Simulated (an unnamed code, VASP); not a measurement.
# TaC in two plane-wave programs

One calculation is typed for both programs; each brings its own data sets. How far apart do they land? The cell is taken from a series of runs on this material, whose earlier steps may have relaxed, scaled, displaced or heated it; both programs get it as it stands.

Method: plane waves, with VASP 6.6.1 beside it; LDA, in the unnamed code.

**1. The starting structure**

Symmetry: R-3m, No. 166, trigonal system. Conventional cell: a = 3.183 Å, b = 3.183 Å, c = 7.537 Å, α = 90.00°, β = 90.00°, γ = 120.00°. Nearest to C lie 6 Ta at 2.23 Å. Ta has 6 C at 2.23 Å nearest. Farther neighbours are not listed.

**2. The unnamed code: zone-centre phonons, LDA**

The unnamed code runs on its PAW soft_1 files.

Second derivatives magnify differences that forces hide, and they need a tight electronic threshold.

The input, input.yaml:

```yaml
crystal:
  lattice:
    - [-0.0501616973, 2.2008603683, 2.2008603683]
    - [2.2008603683, -0.0501616973, 2.2008603683]
    - [2.2008603683, 2.2008603683, -0.0501616973]
  atoms:
    - { symbol: C, position: [0.5, 0.5, 0.5] }
    - { symbol: Ta, position: [0.0, 0.0, 0.0] }
kpoints:
  mp_grid: { grid: [16, 16, 16] }
hamiltonian:
  xc: lda
  pseudopotentials: { kind: paw, paw: { folder: soft_1 }, xc_functional: pbe }
scf:
  occupations: { method: methfessel_paxton, width: 0.2 }
output:
  eigenvalues: true
phonons:
  method: dfpt
```

Command:

```bash
$ dft run input.yaml --threads 4 --pin off --max-ram 10240MiB --backend cpu --events-out ev --progress --plain --runs-dir out
```

Numbers of over 12 decimals in the logs are rounded to 6 here.

The log of the run:

```text
Engine: dft, x86_64-unknown-linux-gnu
Pseudopotentials: kind: paw
Pseudopotential: C, paw, valence charge 4, recommended cutoff 420 eV (normal), soft_1/C.paw
Pseudopotential: Ta, paw, valence charge 13, recommended cutoff 420 eV (normal), soft_1/Ta.paw
Functional definition: SPW92
  exchange = slater_x
  correlation = pw_c
Crystal: 2 atoms, lattice volume = 22.050 Å³
Basis set: ecut = 420 eV, 435 PW (Γ), exchange–correlation on 48×48×48 points (8 copies of the dense FFT grid, shifted against one another)
Bands: 13, of which v1, the nominal top of the filled ones, is band 9 counted from 1 (8 counted from 0)
Symmetry: 12 space group operations
k-points: 1098 of 4096 (irreducible under 2 space group operations, time reversal used)
Non-local potential: C, projectors of the file, l = 0: 2, l = 1: 2, l = 2: 1
Non-local potential: Ta, projectors of the file, l = 0: 3, l = 1: 2, l = 2: 2, l = 3: 1
PAW form: soft (Blöchl's): semilocal exchange-correlation on the pseudo side does not see the compensation charge
PAW frozen core: C, regenerated for the run's functional, and the local potential with it (the file was generated under x = pbe(κ = 0.804, μ = 0.219515), c = pbe(β = 0.066725))
PAW frozen core: Ta, regenerated for the run's functional, and the local potential with it (the file was generated under x = pbe(κ = 0.804, μ = 0.219515), c = pbe(β = 0.066725))
PAW one-centre angular grid: C, 110 points (default); XC on 64 Gauss nodes
PAW one-centre angular grid: Ta, 590 points (default); XC on 64 Gauss nodes
Initial density: superposition of atomic densities (chi_scale 0.1, normalization cell, long waves kept (reshape's long-wave potential 0.00 eV rms))
Initial wavefunctions: pseudopotential atomic-orbital guess
Functional: x = slater, c = lda
SCF iter   1: F=—  HF=-9928.584372 eV  |F-HF|=—  |Δ(HF+E_count)|=         —  Δρ=1.06e-1  dr2=3.46e0  ethr=3.10e-3  ⟨swp⟩=5.0  Hψ=154515  notcnv=0  defer=2
automatic band count: the SCF goes on with 17 bands, as 13 were too few: they end inside the smearing window of the response
preconditioner: auto → none  [metal: Δε(μ)=0.018 eV  Ē_g=15.176 eV  σ=0.200 eV  W_gap=0.07  n_scr=8 (ndim 8)  ℏωp=23.7 eV  f_vac=0.000  D(μ)=0.65/eV (n_scr^D=0)  sad-step TF]
SCF iter   2: F=—  HF=-9928.200585 eV  |F-HF|=—  |Δ(HF+E_count)|=   3.84e-1  S|Δr|=    0.00e0  Δρ=7.86e-2  dr2=1.94e0  ethr=3.10e-3  ⟨swp⟩=1.6  Hψ=28269  notcnv=0  defer=722
SCF iter   3: F=—  HF=-9927.723821 eV  |F-HF|=—  |Δ(HF+E_count)|=   4.77e-1  S|Δr|=    0.00e0  Δρ=1.83e-2  dr2=1.00e-1  ethr=3.10e-3  ⟨swp⟩=2.0  Hψ=25882  notcnv=0  defer=722
SCF iter   4: F=—  HF=-9927.698090 eV  |F-HF|=—  |Δ(HF+E_count)|=   2.57e-2  S|Δr|=    0.00e0  Δρ=8.42e-4  dr2=8.28e-5  ethr=5.91e-4  ⟨swp⟩=1.1  Hψ=26916  notcnv=0  defer=2846
SCF iter   5: F=—  HF=-9927.698136 eV  |F-HF|=—  |Δ(HF+E_count)|=   4.60e-5  S|Δr|=    0.00e0  Δρ=1.03e-4  dr2=1.09e-6  ethr=4.87e-7  ⟨swp⟩=2.1  Hψ=21299  notcnv=0  defer=2875
SCF iter   6: F=—  HF=-9927.698135 eV  |F-HF|=—  |Δ(HF+E_count)|=   5.64e-7  S|Δr|=    0.00e0  Δρ=1.61e-5  dr2=3.21e-8  ethr=6.39e-9  ⟨swp⟩=2.5  Hψ=23958  notcnv=0  defer=3013
SCF iter   7: F=—  HF=-9927.698135 eV  |F-HF|=—  |Δ(HF+E_count)|=   2.68e-9  S|Δr|=    0.00e0  Δρ=2.80e-6  dr2=1.05e-9  ethr=1.89e-10  ⟨swp⟩=1.9  Hψ=20556  notcnv=0  defer=3013
SCF iter   8: F=-9927.698135 eV  HF=-9927.698135 eV  |F-HF|=3.64e-12  |Δ(HF+E_count)|=  4.00e-11  S|Δr|=    0.00e0  Δρ=2.89e-7  dr2=7.07e-12  ethr=1.00e-12  ⟨swp⟩=9.9  Hψ=99067  notcnv=0
SCF 1 converged in 8 iterations: F = -9927.698135 eV  dr2 = 7.07e-12
  greatest PAW one-centre occupation: 0.999 electrons in one spin orbital (limit 2), on the Ta atom at site 1 (counted from 0), in its partial waves of l = 0
DFPT response loops at Γ: preconditioner auto → Kerker (q_TF=auto, 2.613 Å⁻¹) (partly filled bands, converged f_vac=0.000); β = 1.00, the filter's whole step (`scf.mixing.beta` (0.50) is not read by the response loops under this deck's `scf.mixing.preconditioner`; to damp them name `kerker` or `kerker_dos`, under which they read `scf.mixing.beta`, and type it under 1.00, their step now; both keys bind the ground state too); Broyden in place of MSR1
SCF converged after 8 iterations
Stability not checked: this state was not tested for a lower state beside it, because cold or Methfessel-Paxton smearing, or corrected tetrahedra, fill the levels in a way that the test cannot read (fill_not_monotonic; see scf.lower_state_search)
Free energy (F): -9927.698135 eV
Harris-Foulkes:  -9927.698135 eV  (|F-HF|=3.64e-12)
Internal energy: -9927.700696 eV  (E = F + TS)
E sigma→0 (E₀):  -9927.698775 eV
Entropy (-TS):   0.002561 eV (1.281 meV/atom)
Fermi energy:    19.589720 eV
--- Per-component energies (eV) ---
  E_band       = -70.078301
  E_kinetic    = 480.661019
  E_local      = -550.990347  (includes V_loc(G=0)·N_el)
  E_nonlocal   = 18.592684
  E_hartree    = 195.601706
  E_xc         = -366.522122
  E_vxc        = -293.534703  (∫ρ·V_xc dr)
  E_paw        = -8150.132300  (= ΣΔE_a)
  E_vpaw       = -116.010514  (= ΣTr[D̂ρ^β])
  E_aug_tail   = 0.000124  (compensation charges beyond the density's cutoff)
  E_ewald      = -1555.233291
  E_core_change = 0.321830  (= ΣΔE_core)
  E_smearing   = 0.002561  (= −TS)
  E_closure    = 0.000000  (closes the sum)
  Σ components = -9927.698135   (vs F -9927.698135, Δ=0.00e0)
--- Band table (eV; the first three rows and the last of 1098) ---
  k-point 0: bands = [... 5 lower, 18.0660, 18.0660, 18.5815, 19.0702, 19.0702, 19.3201, 20.2708, 20.2708, ... 4 higher]
  k-point 1: bands = [... 5 lower, 17.5446, 17.8280, 18.2404, 18.7164, 18.9332, 19.4640, 21.0771, 21.1306, ... 4 higher]
  k-point 2: bands = [... 5 lower, 16.5565, 17.0188, 17.3542, 18.8254, 19.1198, 19.9069, 22.4100, 22.4539, ... 4 higher]
  k-point 1097: bands = [... 5 lower, 10.9454, 13.9206, 13.9206, 22.4859, 22.4859, 23.4500, 24.8649, 29.7807, ... 4 higher]
--- Phonons (Γ-DFPT): 2 representative perturbations + reference, on 1098 of 4096 k-points (Σ response iterations 6) ---
  k mesh reduced under 2 symmetry operations, with k and −k counted as one. Each operation leaves every solved perturbation unchanged. A smaller set is not used because it would not reduce the number of displacements times k-points to solve
  ASR residual: 4.323e-5 → 0.000e0 eV/Å²; symmetrization residual: 1.035e-6 eV/Å²
  ASR residual per site (eV/Å²): 2.11e-5 4.32e-5
  Γ frequencies (cm⁻¹): 0.00 0.00 0.00 541.29 541.29 551.13
  non-analytic LO–TO correction: not included (Born effective charges unavailable; polar crystals: no LO–TO splitting at Γ)
```

Wall time 28 s (4 threads of Intel Xeon at 2.70GHz, shared host); peak memory 1.2 GiB.

The column dr2 measures how far the density is from self-consistency, as an energy; F and HF (Harris–Foulkes) agree once it is small.

**3. VASP: zone-centre phonons, LDA**

The same cell, functional (in two slightly different forms), mesh and smearing now go to VASP, with its own data sets.

Lines of VASP's logs that name or quote its potential files are left out.

The input, INCAR:

```
SYSTEM = TaC
PREC = Accurate
ENCUT = 600
EDIFF = 1E-08
NELM = 120
ISMEAR = 1
SIGMA = 0.2
LREAL = .FALSE.
ALGO = Normal
GGA = CA
NBANDS = 13
LASPH = .TRUE.
LORBIT = 11
LWAVE = .FALSE.
LCHARG = .FALSE.
ISIF = 2
IBRION = 8
GGA_COMPAT = .FALSE.
KPAR = 2
```

The input, POSCAR:

```
TaC
1.0
   -0.0501616973      2.2008603683      2.2008603683
    2.2008603683     -0.0501616973      2.2008603683
    2.2008603683      2.2008603683     -0.0501616973
C Ta
1 1
Direct
    0.5000000000      0.5000000000      0.5000000000
    0.0000000000      0.0000000000      0.0000000000
```

The input, KPOINTS:

```
Automatic mesh
0
Gamma
16 16 16
0 0 0
```

Potentials, in the order of the species: C and Ta_pv (LDA family, release 64).

Command:

```bash
$ mpirun -np 2 vasp_std
```

The log of the run:

```text
[banner, memory and clock lines left out]
running    2 mpi-ranks, on    1 nodes
 distrk:  each k-point on    1 cores,    2 groups
 distr:  one band on    1 cores,    1 groups

 POSCAR found type information on POSCAR C Ta
 POSCAR found :  2 types and       2 ions
 LDA part: xc-table for (Slater(with rela. corr.)+CA(PZ))
 , standard interpolation
 POSCAR, INCAR and KPOINTS ok, starting setup
 FFT: planning ... GRIDC
 FFT: planning ... GRID_SOFT
 FFT: planning ... GRID
 WAVECAR not read
 entering main loop
       N       E                     dE             d eps       ncg     rms          rms(c)
DAV:   1     0.860350123757E+02    0.86035E+02   -0.86371E+03 10850   0.126E+03
DAV:   2    -0.246629074638E+02   -0.11070E+03   -0.10591E+03 12952   0.317E+02
DAV:   3    -0.277350695843E+02   -0.30722E+01   -0.30352E+01 13446   0.469E+01
DAV:   4    -0.277597313955E+02   -0.24662E-01   -0.24644E-01 11892   0.446E+00
DAV:   5    -0.277599160303E+02   -0.18463E-03   -0.18463E-03 13342   0.351E-01    0.245E+01
DAV:   6    -0.243568526695E+02    0.34031E+01   -0.95001E+00 12629   0.271E+01    0.891E+00
DAV:   7    -0.243028135675E+02    0.54039E-01   -0.45733E-01 12612   0.531E+00    0.583E+00
DAV:   8    -0.242697933209E+02    0.33020E-01   -0.11845E-01 12872   0.247E+00    0.104E+00
DAV:   9    -0.242644275534E+02    0.53658E-02   -0.14246E-02 12682   0.734E-01    0.115E-01
DAV:  10    -0.242643865932E+02    0.40960E-04   -0.73004E-04 13314   0.324E-01    0.458E-02
DAV:  11    -0.242643313601E+02    0.55233E-04   -0.10454E-04 12917   0.874E-02    0.765E-03
DAV:  12    -0.242643320397E+02   -0.67963E-06   -0.98208E-06 12577   0.270E-02    0.408E-03
DAV:  13    -0.242643320479E+02   -0.81980E-08   -0.64001E-08 13675   0.233E-03
   1 F= -.24264332E+02 E0= -.24265136E+02  d E =0.241252E-02
 Linear response reoptimize wavefunctions to high precision
DAV:   1    -0.242643319751E+02    0.72836E-07   -0.14842E-07 13002   0.258E-03
DAV:   2    -0.242643319756E+02   -0.56912E-09   -0.57023E-09 11547   0.611E-04
DAV:   3    -0.242643319756E+02   -0.72760E-11   -0.13157E-11  6191   0.289E-05
 Linear response DOF=           2
 Linear response progress:
  Degree of freedom:   1/  2
       N       E                     dE             d eps       ncg     rms          rms(c)
RMM:   1    -0.123940202053E+00   -0.12394E+00    0.27416E-02 63293   0.215E+00
RMM:   2    -0.119179847122E+00    0.47604E-02   -0.34284E-03 49459   0.404E-01    0.156E-01
RMM:   3    -0.119457071765E+00   -0.27722E-03   -0.90775E-04 43942   0.186E-01    0.724E-02
RMM:   4    -0.120308111704E+00   -0.85104E-03   -0.47404E-04 46313   0.129E-01    0.164E-02
RMM:   5    -0.120334702451E+00   -0.26591E-04   -0.19321E-05 51386   0.337E-02    0.331E-03
RMM:   6    -0.120344036668E+00   -0.93342E-05   -0.14560E-06 51840   0.771E-03    0.126E-03
RMM:   7    -0.120335012994E+00    0.90237E-05   -0.17146E-07 53343   0.238E-03    0.232E-04
RMM:   8    -0.120337052267E+00   -0.20393E-05   -0.29400E-08 54974   0.776E-04    0.117E-04
RMM:   9    -0.120336156158E+00    0.89611E-06   -0.64226E-09 54157   0.275E-04    0.170E-05
RMM:  10    -0.120335999196E+00    0.15696E-06   -0.10750E-08 59707   0.924E-05    0.796E-06
RMM:  11    -0.120336052699E+00   -0.53503E-07   -0.77281E-09 56585   0.292E-05    0.172E-06
RMM:  12    -0.120336072571E+00   -0.19873E-07    0.18368E-09 55386   0.113E-05    0.625E-07
RMM:  13    -0.120336069501E+00    0.30704E-08   -0.63081E-10 38079   0.465E-06    0.357E-07
 first order change of Fermi-energy  -0.21565E-04
 force on displaced ion       1 direction 1 : -12.378  -0.148  -0.148
 Linear response progress:
  Degree of freedom:   2/  2
       N       E                     dE             d eps       ncg     rms          rms(c)
RMM:   1    -0.140455574508E+00   -0.14046E+00    0.10872E+01 29227   0.261E+01
RMM:   2    -0.169641032230E+00   -0.29185E-01   -0.29837E-02 45742   0.162E+00    0.119E-01
RMM:   3    -0.168649858807E+00    0.99117E-03   -0.13840E-03 53174   0.253E-01    0.577E-02
RMM:   4    -0.167948355983E+00    0.70150E-03   -0.23849E-04 57532   0.111E-01    0.212E-02
RMM:   5    -0.167738309694E+00    0.21005E-03   -0.26114E-05 57813   0.281E-02    0.401E-03
RMM:   6    -0.167731711536E+00    0.65982E-05   -0.53141E-06 57328   0.950E-03    0.107E-03
RMM:   7    -0.167728102809E+00    0.36087E-05   -0.12247E-06 59840   0.328E-03    0.407E-04
RMM:   8    -0.167729318620E+00   -0.12158E-05   -0.41757E-07 59813   0.141E-03    0.142E-04
RMM:   9    -0.167730538852E+00   -0.12202E-05   -0.30360E-07 60057   0.663E-04    0.541E-05
RMM:  10    -0.167731168972E+00   -0.63012E-06   -0.14911E-07 55265   0.381E-04    0.191E-05
RMM:  11    -0.167731319044E+00   -0.15007E-06   -0.67992E-08 61916   0.204E-04    0.993E-06
RMM:  12    -0.167731401814E+00   -0.82770E-07   -0.31799E-08 60855   0.113E-04    0.174E-06
RMM:  13    -0.167731425366E+00   -0.23552E-07   -0.23251E-08 58495   0.682E-05    0.114E-06
RMM:  14    -0.167731477756E+00   -0.52389E-07   -0.65014E-09 54432   0.463E-05    0.161E-06
RMM:  15    -0.167731448630E+00    0.29125E-07   -0.56352E-09 49635   0.298E-05    0.109E-06
RMM:  16    -0.167731461805E+00   -0.13175E-07   -0.28952E-09 42075   0.187E-05    0.582E-07
RMM:  17    -0.167731462815E+00   -0.10094E-08   -0.21825E-10 28448   0.126E-05    0.707E-07
 first order change of Fermi-energy   0.35902E-03
 force on displaced ion       2 direction 1 : -12.373  -0.148  -0.148
 Linear response finished
```

Parts of OUTCAR (step 3):

```text
ion  position               nearest neighbor table
   1  0.500  0.500  0.500-   2 2.23   2 2.23   2 2.23   2 2.23   2 2.23   2 2.23
   2  0.000  0.000  0.000-   1 2.23   1 2.23   1 2.23   1 2.23   1 2.23   1 2.23

  LATTYP: Found a trigonal (rhomboedric) cell.
 ALAT       =     3.1128907654
 COS(alpha) =     0.4770842267

 Subroutine GETGRP returns: Found 12 space group operations
 (whereof 12 operations were pure point group operations)

The static configuration has the point symmetry D_3d.

 Found    417 irreducible k-points:

   k-points           NKPTS =    417   k-points in BZ     NKDIM =    417   number of bands    NBANDS=     13

   dimension x,y,z NGX =    28 NGY =   28 NGZ =   28
   dimension x,y,z NGXF=    56 NGYF=   56 NGZF=   56

   ENCUT  =  600.0 eV  44.10 Ry    6.64 a.u.   6.22  6.22  6.22*2*pi/ulx,y,z

   NELECT =      15.0000    total number of electrons

 k-points in reciprocal lattice and weights: Automatic mesh
   0.00000000  0.00000000  0.00000000       0.000
   0.06250000  0.00000000  0.00000000       0.001
   0.12500000  0.00000000  0.00000000       0.001
   0.18750000  0.00000000  0.00000000       0.001
   0.25000000  0.00000000  0.00000000       0.001
   0.31250000  0.00000000  0.00000000       0.001
   0.37500000  0.00000000  0.00000000       0.001
   0.43750000  0.00000000 -0.00000000       0.001
   0.50000000  0.00000000  0.00000000       0.001
[...]
-0.43750000  0.50000000  0.43750000       0.001
   0.50000000  0.50000000  0.50000000       0.000

 average (electrostatic) potential at core
       1 -50.8816       2 -35.5995

  Total       -0.9676628     -0.9676628     -0.9676628      0.5905422      0.5905422      0.5905422
  in kB      -70.3121283    -70.3121283    -70.3121283     42.9098642     42.9098642     42.9098642
  external PRESSURE =     -70.3121283 kB  Pullay stress =       0.0000000 kB

  energy-cutoff  :      600.00
  volume of cell :       22.05
      direct lattice vectors                 reciprocal lattice vectors
    -0.050161697  2.200860368  2.200860368    -0.219560866  0.224681781  0.224681781
     2.200860368 -0.050161697  2.200860368     0.224681781 -0.219560866  0.224681781
     2.200860368  2.200860368 -0.050161697     0.224681781  0.224681781 -0.219560866

 POSITION                                       TOTAL-FORCE (eV/Angst)
 -----------------------------------------------------------------------------------
      2.17578      2.17578      2.17578         0.000000      0.000000      0.000000
      0.00000      0.00000      0.00000         0.000000     -0.000000     -0.000000
 -----------------------------------------------------------------------------------
    total drift:                                0.000000      0.000000      0.000000

 Eigenvectors and eigenvalues of the dynamical matrix
 ----------------------------------------------------

   1 f  =   16.582870 THz   104.193247 2PiTHz  553.145010 cm-1    68.581210 meV
             X         Y         Z           dx          dy          dz
      2.175780  2.175780  2.175780    -0.559098   -0.559098   -0.559098
      0.000000  0.000000  0.000000     0.144024    0.144024    0.144024

   2 f  =   16.289972 THz   102.352913 2PiTHz  543.374980 cm-1    67.369881 meV
             X         Y         Z           dx          dy          dz
      2.175780  2.175780  2.175780     0.454010    0.333616   -0.787625
      0.000000  0.000000  0.000000    -0.116947   -0.085935    0.202881

   3 f  =   16.289972 THz   102.352913 2PiTHz  543.374980 cm-1    67.369881 meV
             X         Y         Z           dx          dy          dz
      2.175780  2.175780  2.175780    -0.647349    0.716858   -0.069510
      0.000000  0.000000  0.000000     0.166748   -0.184653    0.017905

   4 f/i=    0.000605 THz     0.003801 2PiTHz    0.020180 cm-1     0.002502 meV
             X         Y         Z           dx          dy          dz
      2.175780  2.175780  2.175780    -0.144024   -0.144024   -0.144024
      0.000000  0.000000  0.000000    -0.559098   -0.559098   -0.559098

   5 f/i=    0.000820 THz     0.005149 2PiTHz    0.027336 cm-1     0.003389 meV
             X         Y         Z           dx          dy          dz
      2.175780  2.175780  2.175780    -0.158053   -0.032218    0.190272
      0.000000  0.000000  0.000000    -0.613594   -0.125078    0.738672

   6 f/i=    0.000820 THz     0.005149 2PiTHz    0.027336 cm-1     0.003389 meV
             X         Y         Z           dx          dy          dz
      2.175780  2.175780  2.175780     0.128455   -0.201105    0.072651
      0.000000  0.000000  0.000000     0.498686   -0.780731    0.282045

 ELASTIC MODULI CONTR FROM IONIC RELAXATION (kBar)
 Direction    XX          YY          ZZ          XY          YZ          ZX
 --------------------------------------------------------------------------------
 XX           0.0000      0.0000      0.0000      0.0000      0.0000      0.0000
 YY           0.0000      0.0000      0.0000      0.0000      0.0000      0.0000
 ZZ           0.0000      0.0000      0.0000      0.0000      0.0000      0.0000
 XY           0.0000      0.0000      0.0000      0.0000      0.0000      0.0000
 YZ           0.0000      0.0000      0.0000      0.0000      0.0000      0.0000
 ZX           0.0000      0.0000      0.0000      0.0000      0.0000      0.0000
 --------------------------------------------------------------------------------
```

**4. Differences**

Known differences besides the potentials themselves: the two LDA forms differ slightly; the data sets hold 17 valence electrons in the unnamed code (on its PAW soft_1 files) and 15 in VASP; the cutoff is 420 eV in the unnamed code and 600 eV in VASP; VASP's log shows a relativistic correction to its local exchange, the unnamed code's none. Total energies have different zeros and are not compared.

The two programs side by side:

```
                  quantity  unnamed  VASP  difference
optical mode 1 to 2 (cm⁻¹)   541.3  543.4     -0.38 %
     optical mode 3 (cm⁻¹)   551.1  553.1     -0.36 %
```

Modes are paired by rising frequency, not by their patterns, so a pair may set unlike modes beside each other; they are those without the splitting of longitudinal modes.

**5. Outcome**

- r.m.s. difference of the optical zone-centre modes, each program's sorted by frequency (zone-centre phonons, LDA): 2.1 cm⁻¹

The r.m.s. difference of the optical zone-centre modes, each program's sorted by frequency is 2.1 cm⁻¹ (zone-centre phonons, LDA). The data sets hold unlike numbers of valence electrons (17 in the unnamed code and 15 in VASP), so part of the differences may come from the potentials. Such differences can come from data sets, numerical settings and the points named under the comparisons, not from the functional's error against experiment.

[Lines on the potential files, build, host, timing and source positions are cut from VASP's logs without a mark.]

[Logs are printed without paths, hosts, clocks, repeated set-up lines and the standing remarks that a program may print on its own settings, such as how far it seeks lower states.]

[Hosts, paths, dates, database ids (printed as entryN), source tags and the programs' standing remarks are cut or masked in the printed files.]

[VASP runs that did not converge can be left out without a line of their own.]
